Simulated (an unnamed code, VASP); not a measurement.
# Si9O17 (amorphous SiO1.9): VASP beside the unnamed code

Aim: how closely do two programs agree when they are given the same cell, functional and k mesh? The structure shown is the start of the unnamed-code relaxation below; VASP solves that cell, so the two are compared at the walk's first step.

Main program and level: unnamed code; plane waves, with VASP 6.6.1 beside it; PBE.

## Step 1: The structure

The cell holds 78 atoms: 27 Si and 51 O. Cell: a = 10.557 Å, b = 9.623 Å, c = 9.805 Å, α = 87.4°, β = 87.3°, γ = 88.8°. As first built, before any earlier steps moved the atoms or strained the cell (in the runner's words): 78 atoms (27 Si, 51 O) placed at random at 2.26 g/cm^3, melted at 5000 K for 10 ps at fixed volume with the Tersoff Si-O potential (Munetoh et al., Comput. Mater. Sci. 39, 334 (2007)). Quenched from 5000 K to 500 K at 20 K/ps and fixed volume, annealed at 2000 K for 50 ps, held 5 ps.

## Step 2: unnamed code: relaxation, PBE

The unnamed code runs on its PAW soft_1 files.

The two programs are compared at the cell with which this relaxation starts, whose forces are those of its first step.

input.yaml reads:

```yaml
crystal:
  lattice:
    - [10.55346, 0.10678, 0.23791]
    - [0.10678, 9.62001, 0.21564]
    - [0.23791, 0.21564, 9.79981]
  atoms:
    - { symbol: Si, position: [0.83231, 0.43429, 0.93731] }
    - { symbol: Si, position: [0.38746, 0.47111, 0.19249] }
    - { symbol: Si, position: [0.07955, 0.516, 0.33229] }
    - { symbol: Si, position: [0.00685, 0.31273, 0.13797] }
    - { symbol: Si, position: [0.46617, 0.93252, 0.65426] }
    - { symbol: Si, position: [0.05317, 0.23203, 0.64052] }
    - { symbol: Si, position: [0.19954, 0.71502, 0.68229] }
    - { symbol: Si, position: [0.72147, 0.55653, 0.58062] }
    - { symbol: Si, position: [0.389, 0.17472, 0.20555] }
    - { symbol: Si, position: [0.82745, 0.64133, 0.32199] }
    - { symbol: Si, position: [0.74882, 0.01224, 0.04645] }
    - { symbol: Si, position: [0.35525, 0.69284, 0.4029] }
    - { symbol: Si, position: [0.20917, 0.93598, 0.29726] }
    - { symbol: Si, position: [0.61595, 0.81903, 0.44432] }
    - { symbol: Si, position: [0.64568, 0.26486, 0.52657] }
    - { symbol: Si, position: [0.68338, 0.21411, 0.81709] }
    - { symbol: Si, position: [0.21661, 0.99405, 0.57403] }
    - { symbol: Si, position: [0.64258, 0.5779, 0.11882] }
    - { symbol: Si, position: [0.1791, 0.23618, 0.89801] }
    - { symbol: Si, position: [0.9501, 0.91308, 0.21941] }
    - { symbol: Si, position: [0.66138, 0.0779, 0.26481] }
    - { symbol: Si, position: [0.43495, 0.10613, 0.91041] }
    - { symbol: Si, position: [0.89826, 0.1456, 0.39778] }
    - { symbol: Si, position: [0.30556, 0.52432, 0.90692] }
    - { symbol: Si, position: [0.97987, 0.52645, 0.699] }
    - { symbol: Si, position: [0.59602, 0.85477, 0.99973] }
    - { symbol: Si, position: [0.5218, 0.6742, 0.78192] }
    - { symbol: O, position: [0.95464, 0.4966, 0.85839] }
    - { symbol: O, position: [0.03564, 0.39587, 0.61958] }
    - { symbol: O, position: [0.89186, 0.97642, 0.08523] }
    - { symbol: O, position: [0.70284, 0.18951, 0.65894] }
    - { symbol: O, position: [0.93205, 0.54721, 0.38578] }
    - { symbol: O, position: [0.96904, 0.23073, 0.2784] }
    - { symbol: O, position: [0.54468, 0.2248, 0.87524] }
    - { symbol: O, position: [0.05849, 0.45475, 0.18523] }
    - { symbol: O, position: [0.71265, 0.41646, 0.51073] }
    - { symbol: O, position: [0.6008, 0.90343, 0.57587] }
    - { symbol: O, position: [0.29649, 0.80318, 0.30035] }
    - { symbol: O, position: [0.30602, 0.52971, 0.06865] }
    - { symbol: O, position: [0.28497, 0.06898, 0.25887] }
    - { symbol: O, position: [0.36604, 0.55771, 0.32285] }
    - { symbol: O, position: [0.73678, 0.5492, 0.99329] }
    - { symbol: O, position: [0.34588, 0.3239, 0.24965] }
    - { symbol: O, position: [0.06071, 0.2127, 0.80199] }
    - { symbol: O, position: [0.58498, 0.73098, 0.11448] }
    - { symbol: O, position: [0.47972, 0.03432, 0.76521] }
    - { symbol: O, position: [0.49799, 0.73352, 0.42145] }
    - { symbol: O, position: [0.73055, 0.56139, 0.24478] }
    - { symbol: O, position: [0.90741, 0.99012, 0.35439] }
    - { symbol: O, position: [0.11038, 0.23494, 0.04774] }
    - { symbol: O, position: [0.73294, 0.69302, 0.45635] }
    - { symbol: O, position: [0.60291, 0.60341, 0.66409] }
    - { symbol: O, position: [0.39634, 0.18805, 0.04964] }
    - { symbol: O, position: [0.42591, 0.78186, 0.71506] }
    - { symbol: O, position: [0.66374, 0.91884, 0.32427] }
    - { symbol: O, position: [0.75934, 0.10194, 0.90768] }
    - { symbol: O, position: [0.53325, 0.47105, 0.1426] }
    - { symbol: O, position: [0.61056, 0.7659, 0.86508] }
    - { symbol: O, position: [0.09774, 0.9109, 0.19886] }
    - { symbol: O, position: [0.06477, 0.6531, 0.66075] }
    - { symbol: O, position: [0.17768, 0.15176, 0.59127] }
    - { symbol: O, position: [0.74072, 0.17295, 0.3924] }
    - { symbol: O, position: [0.45015, 0.55051, 0.85885] }
    - { symbol: O, position: [0.17929, 0.87928, 0.69] }
    - { symbol: O, position: [0.9464, 0.17389, 0.54352] }
    - { symbol: O, position: [0.2801, 0.67587, 0.54551] }
    - { symbol: O, position: [0.87994, 0.33839, 0.06035] }
    - { symbol: O, position: [0.14598, 0.95129, 0.44435] }
    - { symbol: O, position: [0.36478, 0.97904, 0.54675] }
    - { symbol: O, position: [0.50996, 0.25748, 0.49823] }
    - { symbol: O, position: [0.28406, 0.12218, 0.8673] }
    - { symbol: O, position: [0.48018, 0.96023, 0.00038] }
    - { symbol: O, position: [0.75592, 0.35441, 0.83411] }
    - { symbol: O, position: [0.84534, 0.57578, 0.65179] }
    - { symbol: O, position: [0.52193, 0.12938, 0.2646] }
    - { symbol: O, position: [0.24155, 0.38557, 0.86757] }
    - { symbol: O, position: [0.23308, 0.64664, 0.82698] }
    - { symbol: O, position: [0.89155, 0.76384, 0.24064] }
kpoints:
  mp_grid: { grid: [1, 1, 1] }
hamiltonian:
  xc: pbe
  pseudopotentials: { kind: paw, paw: { folder: soft_1 } }
scf:
  occupations: { method: fermi_dirac, width: 0.05 }
output:
  forces: true
  eigenvalues: true
  stress: true
relax:
  f_tol: 0.05
  max_steps: 70
```

Launch:

```bash
$ dft run input.yaml --threads 4 --pin off --max-ram 8192MiB --backend cpu --events-out ev --progress --plain --runs-dir out
```

Numbers of over 12 decimals in the logs are rounded to 6 here.

Log:

```text
Warning: output.stress: scf.convergence.dr2_threshold = 1e-7 eV (the SCF's general default) is looser than the 7.8e-9 eV advised for a printed stress (1e-10 eV for each atom of the cell: 78). What an SCF threshold leaves in a stress goes as its square root, and in the free energy as the threshold itself, and one threshold admits the most on a small cell: [figures from the program's tests cut] Every solve of this run  [...]
Engine: dft, x86_64-unknown-linux-gnu
Pseudopotentials: kind: paw
Pseudopotential: Si, paw, valence charge 4, recommended cutoff 420 eV (normal), soft_1/Si.paw
Pseudopotential: O, paw, valence charge 6, recommended cutoff 420 eV (normal), soft_1/O.paw
Functional definition: PBE
  parameter kappa = 0.804
  parameter beta = 0.066725
  exchange = pbe_x(kappa = kappa, mu = beta*pi^2/3)
  correlation = pbe_c(beta = beta)
Crystal: 78 atoms, lattice volume = 993.784 Å³
Basis set: ecut = 420 eV, 19441 PW (Γ), exchange–correlation on 144×144×144 points (8 copies of the dense FFT grid, shifted against one another)
Bands: 285, of which v1, the nominal top of the filled ones, is band 207 counted from 1 (206 counted from 0)
Symmetry: 1 space group operations
Space group: P1 (ITA 1), of the structure as read, at distance tolerance 1.0e-4 Å
k-points: 1
Non-local potential: Si, projectors of the file, l = 0: 2, l = 1: 2, l = 2: 1
Non-local potential: O, projectors of the file, l = 0: 2, l = 1: 2, l = 2: 1
PAW form: soft (Blöchl's): semilocal exchange-correlation on the pseudo side does not see the compensation charge
PAW one-centre angular grid: Si, 110 points (default); XC on 64 Gauss nodes
PAW one-centre angular grid: O, 110 points (default); XC on 64 Gauss nodes
Initial density: superposition of atomic densities (chi_scale 0.1, normalization cell, long waves kept (reshape's long-wave potential 0.34 eV rms))
Initial wavefunctions: pseudopotential atomic-orbital guess
Functional: x = pbe(κ = 0.804, μ = 0.219515), c = pbe(β = 0.066725)
SCF iter   1: F=—  HF=-46220.913980 eV  |F-HF|=—  |Δ(HF+E_count)|=         —  Δρ=1.37e-1  dr2=1.65e2  ethr=3.10e-3  ⟨swp⟩=6.0  Hψ=1290  notcnv=0  defer=47
preconditioner: auto → Resta (q_TF=auto, 2.358 Å⁻¹)  ε∞=2.7  [insulator: Δε(μ)=3.414 eV  Ē_g=18.260 eV  σ=0.050 eV  W_gap=1.00  n_scr=224 (ndim 8)  ℏωp=24.0 eV  f_vac=0.105  D(μ)=0.00/eV (n_scr^D=0)  ε∞_Penn≈2.7]
SCF iter   2: F=—  HF=-46174.202609 eV  |F-HF|=—  |Δ(HF+E_count)|=    4.67e1  Δρ=4.42e-2  dr2=1.03e1  ethr=3.10e-3  ⟨swp⟩=3.0  Hψ=696  notcnv=0  defer=74
SCF iter   3: F=—  HF=-46172.738595 eV  |F-HF|=—  |Δ(HF+E_count)|=    1.46e0  Δρ=2.13e-2  dr2=2.97e0  ethr=2.49e-3  ⟨swp⟩=2.0  Hψ=335  notcnv=0  defer=74
SCF iter   4: F=—  HF=-46172.668151 eV  |F-HF|=—  |Δ(HF+E_count)|=   7.04e-2  Δρ=7.39e-3  dr2=4.36e-1  ethr=7.18e-4  ⟨swp⟩=3.0  Hψ=375  notcnv=0  defer=74
SCF iter   5: F=—  HF=-46172.598689 eV  |F-HF|=—  |Δ(HF+E_count)|=   6.95e-2  Δρ=1.81e-3  dr2=3.33e-2  ethr=1.05e-4  ⟨swp⟩=2.0  Hψ=489  notcnv=0  defer=74
SCF iter   6: F=—  HF=-46172.622380 eV  |F-HF|=—  |Δ(HF+E_count)|=   2.37e-2  Δρ=9.90e-4  dr2=8.33e-3  ethr=8.04e-6  ⟨swp⟩=2.0  Hψ=372  notcnv=0  defer=74
SCF iter   7: F=—  HF=-46172.622459 eV  |F-HF|=—  |Δ(HF+E_count)|=   7.90e-5  Δρ=2.48e-4  dr2=8.18e-4  ethr=2.01e-6  ⟨swp⟩=2.0  Hψ=418  notcnv=0  defer=74
SCF iter   8: F=—  HF=-46172.622557 eV  |F-HF|=—  |Δ(HF+E_count)|=   9.80e-5  Δρ=8.27e-5  dr2=7.93e-5  ethr=1.98e-7  ⟨swp⟩=2.0  Hψ=372  notcnv=0  defer=74
SCF iter   9: F=-46172.622512 eV  HF=-46172.622534 eV  |F-HF|=2.20e-5  |Δ(HF+E_count)|=   2.21e-5  Δρ=5.32e-5  dr2=2.23e-5  ethr=1.51e-8  ⟨swp⟩=18.0  Hψ=1992  notcnv=0
SCF 1 converged in 9 iterations: F = -46172.622512 eV  dr2 = 2.23e-5
  greatest PAW one-centre occupation: 0.875 electrons in one spin orbital (limit 2), on the O atom at site 69 (counted from 0), in its partial waves of l = 0
relax step   1: F+E_penalty+E_count = -46172.62251248 eV  Δ(F+E_penalty+E_count) = +0.000e0 eV  max|allowed force component| = 3.256e0 eV/Å  Δτ_max = 0.0000 Å  (9 SCF iters, dr2 threshold 6.25e-5 eV, accepted)
[...]
--- Relaxed structure (18 steps of the walk, 15 accepted, 0 SCFs on fresh bases) ---
  F+E_penalty+E_count = -46177.56313271 eV   max|allowed force component| = 4.412e-2 eV/Å
  atoms:
    - { symbol: Si, position: [0.829216, 0.421552, 0.931683] }
    - { symbol: Si, position: [0.376458, 0.451644, 0.221994] }
    - { symbol: Si, position: [0.086328, 0.499394, 0.328794] }
    - { symbol: Si, position: [0.00494162, 0.308794, 0.134990] }
    - { symbol: Si, position: [0.477226, 0.940284, 0.652423] }
    - { symbol: Si, position: [0.050682, 0.245885, 0.641375] }
    - { symbol: Si, position: [0.197797, 0.734444, 0.708200] }
    - { symbol: Si, position: [0.718646, 0.561450, 0.578415] }
    - { symbol: Si, position: [0.385602, 0.164413, 0.203493] }
    - { symbol: Si, position: [0.831765, 0.635261, 0.310095] }
    - { symbol: Si, position: [0.758562, 0.011594, 0.030434] }
    - { symbol: Si, position: [0.348639, 0.672311, 0.429180] }
    - { symbol: Si, position: [0.211241, 0.914546, 0.298718] }
    - { symbol: Si, position: [0.615505, 0.824118, 0.432423] }
    - { symbol: Si, position: [0.641856, 0.274376, 0.506375] }
    - { symbol: Si, position: [0.686071, 0.206507, 0.798370] }
    - { symbol: Si, position: [0.222622, 1.016181, 0.573461] }
    - { symbol: Si, position: [0.633540, 0.556697, 0.121633] }
    - { symbol: Si, position: [0.183346, 0.236533, 0.898438] }
    - { symbol: Si, position: [0.952823, 0.908699, 0.205160] }
    - { symbol: Si, position: [0.669426, 0.086883, 0.244242] }
    - { symbol: Si, position: [0.441093, 0.113653, 0.908907] }
    - { symbol: Si, position: [0.901326, 0.140273, 0.399838] }
    - { symbol: Si, position: [0.297414, 0.534996, 0.931904] }
    - { symbol: Si, position: [0.974720, 0.545973, 0.709421] }
    - { symbol: Si, position: [0.601367, 0.849395, 1.004435] }
    - { symbol: Si, position: [0.521174, 0.673663, 0.786379] }
    - { symbol: O, position: [0.954967, 0.505349, 0.873208] }
    - { symbol: O, position: [0.030728, 0.414489, 0.621579] }
    - { symbol: O, position: [0.908073, 0.987157, 0.066294] }
    - { symbol: O, position: [0.691686, 0.180690, 0.636245] }
    - { symbol: O, position: [0.947696, 0.567955, 0.391963] }
    - { symbol: O, position: [0.982319, 0.233184, 0.287586] }
    - { symbol: O, position: [0.555844, 0.237821, 0.886480] }
    - { symbol: O, position: [0.039500, 0.467145, 0.170814] }
    - { symbol: O, position: [0.728678, 0.418713, 0.501848] }
    - { symbol: O, position: [0.614315, 0.904739, 0.572129] }
    - { symbol: O, position: [0.262823, 0.757045, 0.319869] }
    - { symbol: O, position: [0.295670, 0.531417, 0.099508] }
    - { symbol: O, position: [0.320031, 0.019050, 0.247504] }
    - { symbol: O, position: [0.375634, 0.524703, 0.366451] }
    - { symbol: O, position: [0.713763, 0.523723, 0.981688] }
    - { symbol: O, position: [0.316004, 0.300998, 0.266461] }
    - { symbol: O, position: [0.056812, 0.214703, 0.805554] }
    - { symbol: O, position: [0.579391, 0.717846, 0.119365] }
    - { symbol: O, position: [0.504516, 0.045336, 0.764065] }
    - { symbol: O, position: [0.486056, 0.746805, 0.420568] }
    - { symbol: O, position: [0.740658, 0.534548, 0.237430] }
    - { symbol: O, position: [0.907251, 0.980928, 0.349541] }
    - { symbol: O, position: [0.116685, 0.224005, 0.054242] }
    - { symbol: O, position: [0.730417, 0.693585, 0.443265] }
[...]
- { symbol: O, position: [0.291189, 0.124207, 0.846950] }
    - { symbol: O, position: [0.483276, 0.963129, 0.00510178] }
    - { symbol: O, position: [0.776365, 0.343456, 0.803997] }
    - { symbol: O, position: [0.835071, 0.599429, 0.664034] }
    - { symbol: O, position: [0.531599, 0.154375, 0.247614] }
    - { symbol: O, position: [0.235712, 0.396846, 0.873870] }
    - { symbol: O, position: [0.224225, 0.670879, 0.862799] }
    - { symbol: O, position: [0.880720, 0.760513, 0.210102] }
```

Run time: 83 s. Hardware: 4 threads of Intel Xeon Platinum 8581C at 2.10GHz (Emerald Rapids), shared host; peak memory 1.2 GiB.

## Step 3: VASP: single point, PBE, start cell, pair 1

The same cell, functional, mesh and smearing now go to VASP, with its own data sets.

Lines of VASP's logs that name or quote its potential files are left out.

INCAR reads:

```
SYSTEM = Si9O17
PREC = Accurate
ENCUT = 520
EDIFF = 1E-06
NELM = 120
ISMEAR = -1
SIGMA = 0.05
LREAL = Auto
ALGO = Normal
GGA = PE
NBANDS = 264
LORBIT = 11
LWAVE = .FALSE.
LCHARG = .FALSE.
ISIF = 2
LASPH = .TRUE.
GGA_COMPAT = .FALSE.
EFERMI = MIDGAP
NCORE = 2
```

POSCAR reads:

```
Si9O17
1.0
   10.5534600000      0.1067800000      0.2379100000
    0.1067800000      9.6200100000      0.2156400000
    0.2379100000      0.2156400000      9.7998100000
Si O
27 51
Direct
    0.8323082063      0.4342932241      0.9373074135
    0.3874558718      0.4711138254      0.1924863225
    0.0795516867      0.5160025741      0.3322924693
    0.0068493063      0.3127250156      0.1379653748
    0.4661666501      0.9325186240      0.6542581924
    0.0531709089      0.2320267612      0.6405242406
    0.1995389418      0.7150162602      0.6822929816
    0.7214732042      0.5565333803      0.5806177316
    0.3890041846      0.1747229792      0.2055524292
    0.8274455872      0.6413310721      0.3219905067
    0.7488200237      0.0122374447      0.0464508338
    0.3552545085      0.6928354336      0.4029035631
    0.2091668877      0.9359827888      0.2972610466
    0.6159530244      0.8190340321      0.4443190345
    0.6456784592      0.2648651327      0.5265684866
    0.6833818565      0.2141090052      0.8170919800
    0.2166102030      0.9940515659      0.5740324544
    0.6425782618      0.5778957917      0.1188193197
    0.1791009410      0.2361773001      0.8980134127
    0.9500961551      0.9130796521      0.2194089607
    0.6613832822      0.0778974907      0.2648064083
    0.4349542658      0.1061261882      0.9104089752
    0.8982566774      0.1456034064      0.3977830014
    0.3055630532      0.5243241814      0.9069194431
    0.9798669841      0.5264482758      0.6989989132
    0.5960208100      0.8547678018      0.9997314805
    0.5217987854      0.6741956530      0.7819208026
    0.9546398063      0.4965961089      0.8583937504
    0.0356399538      0.3958715614      0.6195788648
    0.8918553716      0.9764218676      0.0852325787
    0.7028401306      0.1895066775      0.6589436004
    0.9320533897      0.5472121234      0.3857783320
    0.9690402998      0.2307264689      0.2784035371
    0.5446809269      0.2248025995      0.8752351860
    0.0584901554      0.4547512271      0.1852303313
    0.7126499395      0.4164621065      0.5107290411
    0.6008007024      0.9034257954      0.5758732839
    0.2964886062      0.8031772983      0.3003492152
    0.3060233096      0.5297103556      0.0686510507
    0.2849727171      0.0689759113      0.2588650367
    0.3660447609      0.5577119767      0.3228480226
    0.7367765456      0.5492024728      0.9932930813
    0.3458788453      0.3239010746      0.2496544256
    0.0607085709      0.2126999371      0.8019941417
    0.5849844029      0.7309814192      0.1144815591
    0.4797180414      0.0343208349      0.7652055842
    0.4979890415      0.7335172063      0.4214518217
    0.7305488340      0.5613930528      0.2447839631
    0.9074145323      0.9901223247      0.3543851392
    0.1103765500      0.2349393157      0.0477435788
    0.7329376747      0.6930168151      0.4563542203
    0.6029088540      0.6034107365      0.6640886368
    0.3963354170      0.1880533470      0.0496393315
    0.4259069838      0.7818625641      0.7150619886
    0.6637387653      0.9188349177      0.3242667305
    0.7593404586      0.1019423213      0.9076770335
    0.5332540418      0.4710503207      0.1426003402
    0.6105587137      0.7658993583      0.8650763065
    0.0977425853      0.9109013646      0.1988629669
    0.0647714117      0.6530969173      0.6607532609
    0.1776788686      0.1517593705      0.5912668745
    0.7407215834      0.1729507409      0.3924035089
    0.4501544275      0.5505118556      0.8588525067
    0.1792922469      0.8792781166      0.6899967498
    0.9464028105      0.1738916636      0.5435149568
    0.2801022597      0.6758679474      0.5455122811
    0.8799398096      0.3383912219      0.0603463574
    0.1459811778      0.9512872388      0.4443488229
    0.3647789368      0.9790370946      0.5467550783
    0.5099628051      0.2574849761      0.4982291176
    0.2840598868      0.1221769583      0.8672997816
    0.4801815398      0.9602323592      0.0003770995
    0.7559239147      0.3544086396      0.8341114228
    0.8453389683      0.5757772147      0.6517906783
    0.5219268485      0.1293772369      0.2645999745
    0.2415535448      0.3855739103      0.8675664975
    0.2330805214      0.6466399293      0.8269758678
    0.8915548212      0.7638359273      0.2406349320
```

KPOINTS reads:

```
Automatic mesh
0
Gamma
1 1 1
0 0 0
```

The projector-augmented-wave data sets are Si and O (PBE family, release 64).

Launch:

```bash
$ mpirun -np 8 vasp_gam
```

Log:

```text
[banner, memory and clock lines left out]
running    8 mpi-ranks, on    1 nodes
[...]
LDA part: xc-table for (Slater+PW92), standard interpolation
 POSCAR, INCAR and KPOINTS ok, starting setup
[...]
entering main loop
       N       E                     dE             d eps       ncg     rms          rms(c)
DAV:   1     0.384995349145E+04    0.38500E+04   -0.24973E+05   544   0.154E+03
DAV:   2    -0.358925183903E+03   -0.42089E+04   -0.40795E+04   656   0.382E+02
DAV:   3    -0.674267422469E+03   -0.31534E+03   -0.31340E+03   632   0.112E+02
DAV:   4    -0.680498339009E+03   -0.62309E+01   -0.62085E+01   632   0.169E+01
[...]
DAV:  17    -0.592206937244E+03    0.74024E-05   -0.47694E-05   624   0.190E-02    0.140E-02
DAV:  18    -0.592206935981E+03    0.12632E-05   -0.11548E-05   616   0.103E-02    0.948E-03
DAV:  19    -0.592206936210E+03   -0.22881E-06   -0.22872E-06   432   0.484E-03
   1 F= -.59220694E+03 E0= -.59220694E+03  d E =-.662433E-13
```

From OUTCAR (step 3):

```text
  Total      134.2457780    128.3962363    131.0830639     -0.0264080      1.4013201      2.7689522
  in kB      216.4309391    207.0003124    211.3320139     -0.0425750      2.2592072      4.4641027
  external PRESSURE =     211.5877552 kB  Pullay stress =       0.0000000 kB

 POSITION                                       TOTAL-FORCE (eV/Angst)
 -----------------------------------------------------------------------------------
      9.05310      4.46890      9.47710         0.184225      0.272727      0.089446
      4.18510      4.61500      2.08010        -0.171883      0.033273     -0.129411
      0.97370      5.04410      3.38660         1.759954      0.524084      1.208817
      0.13850      3.03890      1.42110         0.062345     -0.399535     -0.018387
      5.17490      9.16170      6.72360         0.146231     -0.068135     -0.546579
      0.73830      2.37590      6.33970        -0.493427     -0.158591     -0.201020
      2.34450      7.04690      6.88800         0.399506      0.136891      0.066972
      7.81160      5.55610      5.98160        -0.090836      0.452036     -0.675039
      4.17290      1.76670      2.14460        -0.006277     -0.050236      0.842357
      8.87750      6.32740      3.49060        -0.369773      0.360303      0.516197
      7.91500      0.20770      0.63600        -1.011996     -0.324198      0.880373
      3.91900      6.78990      4.18230        -0.184723     -0.188691      0.352089
      2.37810      9.09060      3.16470        -0.188046     -0.079106     -0.570447
      6.69360      8.04070      4.67740         0.894790     -0.564110      0.010724
[...]
-----------------------------------------------------------------------------------
    total drift:                               -0.011028     -0.002662     -0.002371

  FREE ENERGIE OF THE ION-ELECTRON SYSTEM (eV)
  ---------------------------------------------------
  free  energy   TOTEN  =      -592.2069362096 eV

  energy  without entropy=     -592.2069362096  energy(sigma->0) =     -592.20693621

[... 3 further parts left out ...]
[key lines of the parts left out:]
E-fermi :   4.5500
```

The run ends at a pressure of 21.16 GPa, with forces up to 3.5 eV/Å.

[end of part 1 of 3]

[Lines on the potential files, build, host, timing and source positions are cut from VASP's logs without a mark.]

[Logs are printed without paths, hosts, clocks, repeated set-up lines and the standing remarks that a program may print on its own settings, such as how far it seeks lower states.]

[Hosts, paths, dates, database ids (printed as entryN), source tags and the programs' standing remarks are cut or masked in the printed files.]

[VASP runs that did not converge can be left out without a line of their own.]
